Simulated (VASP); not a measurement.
# LuSe (Fm-3m) in VASP: a series of runs, part 2 of 3

VASP 6.6.1. The steps go on from the part before.

**3. Electric field gradients, PBEsol (22.97 Å³/atom)**

This run uses another cell than the first one, of 22.97 Å³/atom.

Contents of INCAR:

```
PREC = Accurate
ENCUT = 520
EDIFF = 1E-8
ISMEAR = -1
SIGMA = 0.02
LREAL = F
LASPH = T
NELM = 80
ALGO = Normal
ISIF = 2
LWAVE = F
LCHARG = F
GGA = PS
LEFG = T
NBANDS = 22
```

Contents of KPOINTS:

```
Automatic mesh
0
Gamma
  9 9 9
```

Contents of POSCAR:

```
LuSe
1.0
    0.0000000000      2.8426805489      2.8426805489
    2.8426805489      0.0000000000      2.8426805489
    2.8426805489      2.8426805489      0.0000000000
Lu Se
1 1
Direct
    0.0000000000      0.0000000000      0.0000000000
    0.5000000000      0.5000000000      0.5000000000
```

Potentials or basis: VASP PAW PBE potentials, release 64 (Lu, Se).

Command:

```sh
> cat potpaw_PBE.64/Lu/POTCAR potpaw_PBE.64/Se/POTCAR > POTCAR
> mpirun -np 1 vasp_std > vasp.out
```

OUTCAR:

```text
PREC = Accurate
   ENCUT = 520
   EDIFF = 1E-8
   ISMEAR = -1
   LREAL = F
   LASPH = T
   NELM = 80
   ISIF = 2
   GGA = PS

 ion  position               nearest neighbor table
   1  0.000  0.000  0.000-   2 2.84   2 2.84   2 2.84   2 2.84   2 2.84   2 2.84
   2  0.500  0.500  0.500-   1 2.84   1 2.84   1 2.84   1 2.84   1 2.84   1 2.84

  LATTYP: Found a face centered cubic cell.
 ALAT       =     5.6853610978

  Lattice vectors:

 A1 = (   0.0000000000,   2.8426805489,   2.8426805489)
 A2 = (   2.8426805489,   0.0000000000,   2.8426805489)
 A3 = (   2.8426805489,   2.8426805489,   0.0000000000)

Analysis of symmetry for initial positions (statically):
=====================================================================
 Subroutine PRICEL returns:
 Original cell was already a primitive cell.

 Routine SETGRP: Setting up the symmetry group for a
 face centered cubic supercell.

 Subroutine GETGRP returns: Found 48 space group operations
 (whereof 48 operations were pure point group operations)
 out of a pool of 48 trial point group operations.

The static configuration has the point symmetry O_h .

Analysis of symmetry for dynamics (positions and initial velocities):
=====================================================================
 Subroutine PRICEL returns:
 Original cell was already a primitive cell.

 Routine SETGRP: Setting up the symmetry group for a
 face centered cubic supercell.

 Subroutine GETGRP returns: Found 48 space group operations
 (whereof 48 operations were pure point group operations)
 out of a pool of 48 trial point group operations.

The dynamic configuration has the point symmetry O_h .

 Subroutine INISYM returns: Found 48 space group operations
 (whereof 48 operations are pure point group operations),
 and found     1 'primitive' translations

----------------------------------------------------------------------------------------

                                     Primitive cell

  volume of cell :      45.9425

  direct lattice vectors                    reciprocal lattice vectors
     0.000000000  2.842680549  2.842680549    -0.175890323  0.175890323  0.175890323
     2.842680549  0.000000000  2.842680549     0.175890323 -0.175890323  0.175890323
     2.842680549  2.842680549  0.000000000     0.175890323  0.175890323 -0.175890323

  length of vectors
     4.020157386  4.020157386  4.020157386     0.304650976  0.304650976  0.304650976

  position of ions in fractional coordinates (direct lattice)
     0.000000000  0.000000000  0.000000000
     0.500000000  0.500000000  0.500000000

  ion indices of the primitive-cell ions
   primitive index   ion index
                 1           1
                 2           2

----------------------------------------------------------------------------------------

 KPOINTS: Automatic mesh

Automatic generation of k-mesh.
[... 70 lines left out ...]
   IBRION =     -1    ionic relax: 0-MD 1-quasi-New 2-CG
   NFREE  =      0    steps in history (QN), initial steepest desc. (CG)
   ISIF   =      2    stress and relaxation
   ISYM   =      2    0-nonsym 1-usesym 2-fastsym
   POTIM  = 0.5000    time-step for ionic-motion
   TEBEG  =    0.0;   TEEND  =   0.0 temperature during run
   PSTRESS=    0.0 pullay stress
   NELECT =      31.0000    total number of electrons
   NUPDOWN=      -1.0000    fix difference up-down
   EMIN   =  10.00;   EMAX   =-10.00  energy-range for DOS
   EFERMI =   0.00;   METHOD = LEGACY
   ISMEAR =    -1;   SIGMA  =   0.02  broadening in eV -4-tet -1-fermi 0-gaus
   EFERMI_NEDOS =   21; number of points for ismear=-14 and -15
   IALGO  =     38    algorithm
   IMIX   =      4    mixing-type and parameters
     AMIX     =   0.40;   BMIX     =  1.00
     AMIX_MAG =   1.60;   BMIX_MAG =  1.00
  volume/ion in A,a.u.               =      22.97       155.02
  Fermi-wavevector in a.u.,A,eV,Ry     =   1.435899  2.713456 28.052587  2.061807
  Thomas-Fermi vector in A             =   2.555147
   LORBIT       =      0    0 simple, 1 ext, 2 COOP (PROOUT), +10 PAW based schemes
   GGA     = PS    functional components
   LHFCALC =     F    Hartree Fock is set to
   AEXX    =    0.0000 exact exchange contribution
   IVDW    =     0    specifies the selected vdW correction
   LEPSILON=     F    determine dielectric tensor
   LRPA    =     F    only Hartree local field effects (RPA)
 non-spin polarized calculation
  energy-cutoff  :      520.00
  volume of cell :       45.94
 maximum number of plane-waves:      1261
 NGX is ok and might be reduce to    30
   NGX = 15   NGY = 15   NGZ = 15

 number of electron      31.0000010 magnetization

 Free energy of the ion-electron system (eV)
  ---------------------------------------------------
  ext. energy  EPLUGINS =         0.00000000
  ---------------------------------------------------
  free energy    TOTEN  =       -11.98731910 eV

  energy without entropy =      -11.98503411  energy(sigma->0) =      -11.98617660

 E-fermi :   5.3831     XC(G=0): -10.9571

 val. band max:        5.3379567967   @ k =   0.2222   0.0000   0.0000
 cond. band min:       5.3919654650   @ k =   0.4444   0.2222   0.1111
 fundamental gap:      0.0540086683
 Fermi energy:         5.3831218453

 k-point     1 :       0.0000    0.0000    0.0000
  band No.  band energies     occupation
      1     -52.1453      2.00000
      2     -22.7977      2.00000
      3     -22.7977      2.00000
      4     -22.7977      2.00000
      5     -10.2665      2.00000
      6      -0.9717      2.00000
[... 589 lines left out ...]
     21       9.1084      0.00000
     22      13.0956      0.00000

 [... further k-points ...]

------------------------ aborting loop because EDIFF is reached ----------------------------------------

  FORCE on cell =-STRESS in cart. coord.  units (eV):
  Direction    XX          YY          ZZ          XY          YZ          ZX
  --------------------------------------------------------------------------------------
  -------------------------------------------------------------------------------------
  Total       -1.5057794     -1.5057794     -1.5057794      0.0000000     -0.0000000      0.0000000
  in kB      -52.5119032    -52.5119032    -52.5119032      0.0000000     -0.0000000      0.0000000
  external PRESSURE =     -52.5119032 kB  Pullay stress =       0.0000000 kB

 VOLUME and BASIS-vectors are now :
 -----------------------------------------------------------------------------
  energy-cutoff  :      520.00
  volume of cell :       45.94
      direct lattice vectors                 reciprocal lattice vectors
     0.000000000  2.842680549  2.842680549    -0.175890323  0.175890323  0.175890323
     2.842680549  0.000000000  2.842680549     0.175890323 -0.175890323  0.175890323
     2.842680549  2.842680549  0.000000000     0.175890323  0.175890323 -0.175890323

 POSITION                                       TOTAL-FORCE (eV/Angst)
 -----------------------------------------------------------------------------------
      0.00000      0.00000      0.00000         0.000000      0.000000     -0.000000
      2.84268      2.84268      2.84268        -0.000000     -0.000000      0.000000
 -----------------------------------------------------------------------------------
    total drift:                               -0.000000      0.000000      0.000000

  FREE ENERGIE OF THE ION-ELECTRON SYSTEM (eV)
  ---------------------------------------------------
  free  energy   TOTEN  =       -11.9873191010 eV

  energy  without entropy=      -11.9850341071  energy(sigma->0) =      -11.98617660

 Electric field gradients (V/A^2)
---------------------------------------------------------------------
 ion       V_xx      V_yy      V_zz      V_xy      V_xz      V_yz
---------------------------------------------------------------------
   1       0.000     0.000     0.000    -0.002    -0.002    -0.002
   2      -0.000    -0.000    -0.000     0.000     0.000     0.000
---------------------------------------------------------------------

 Electric field gradients after diagonalization (V/A^2)
 (convention: |V_zz| > |V_xx| > |V_yy|)
----------------------------------------------------------------------
 ion       V_xx      V_yy      V_zz     asymmetry (V_yy - V_xx)/ V_zz
----------------------------------------------------------------------
   1       0.002     0.002    -0.004       0.000
   2      -0.000    -0.000     0.000       0.000
----------------------------------------------------------------------

           NMR quadrupolar parameters

 Cq : quadrupolar parameter    Cq=e*Q*V_zz/h
 eta: asymmetry parameters     (V_yy - V_xx)/ V_zz
 Q  : nuclear electric quadrupole moment in mb (millibarn)
----------------------------------------------------------------------
 ion       Cq(MHz)       eta       Q (mb)
----------------------------------------------------------------------
   1      -0.000       0.000       1.000
   2       0.000       0.000       1.000
----------------------------------------------------------------------
```

OSZICAR:

```text
N       E                     dE             d eps       ncg     rms          rms(c)
DAV:   1     0.148287729749E+03    0.14829E+03   -0.12493E+04  2050   0.446E+03
DAV:   2     0.149580129755E+01   -0.14679E+03   -0.13939E+03  1700   0.495E+02
DAV:   3    -0.116458029554E+02   -0.13142E+02   -0.12881E+02  1798   0.912E+01
DAV:   4    -0.121677879148E+02   -0.52198E+00   -0.51915E+00  2122   0.166E+01
DAV:   5    -0.121830053043E+02   -0.15217E-01   -0.15213E-01  1984   0.273E+00    0.627E+00
DAV:   6    -0.120162186492E+02    0.16679E+00   -0.33669E-01  2494   0.285E+01    0.344E+00
DAV:   7    -0.119907815576E+02    0.25437E-01   -0.18652E-01  2370   0.468E+00    0.853E-01
DAV:   8    -0.119872564401E+02    0.35251E-02   -0.20674E-02  2494   0.303E+00    0.120E-01
DAV:   9    -0.119872565262E+02   -0.86138E-07   -0.19152E-03  2464   0.883E-01    0.757E-02
DAV:  10    -0.119873196053E+02   -0.63079E-04   -0.29651E-04  2432   0.233E-01    0.207E-02
DAV:  11    -0.119873190457E+02    0.55955E-06   -0.27563E-05  2562   0.775E-02    0.523E-03
DAV:  12    -0.119873192416E+02   -0.19586E-06   -0.37864E-06  1850   0.125E-02    0.153E-03
DAV:  13    -0.119873191537E+02    0.87855E-07   -0.18438E-07  2382   0.615E-03    0.655E-04
DAV:  14    -0.119873190860E+02    0.67714E-07   -0.48471E-08  1804   0.169E-03    0.596E-04
DAV:  15    -0.119873191099E+02   -0.23872E-07   -0.82623E-09  1304   0.566E-04    0.998E-05
DAV:  16    -0.119873191010E+02    0.89185E-08   -0.10786E-09   998   0.723E-04
   1 F= -.11987319E+02 E0= -.11986177E+02  d E =-.228499E-02
```

It took 72 s on 1 thread of Intel Xeon 8481C, shared host; peak memory 0.2 GiB.

What came out:

* Free energy: -11.9873 eV
* Pressure: -5.3 GPa
* Band gap on the k mesh: zero (an odd number of electrons rules out a gap without spin polarisation)
* Largest electric field gradient by atom: under 0.05 V/Å² on every atom

Caveat: the cell stands under tension; the PAW data sets were made with another functional, which shifts forces and pressure a little; spin-orbit coupling is left out, which moves the levels of the heavy elements; an odd number of electrons without spin polarisation forces a metal; a magnetic or distorted state may lie lower.

(Part 2 of 3 ends here.)

The gap in the log of VASP goes by the Fermi energy; the results here count the filled bands.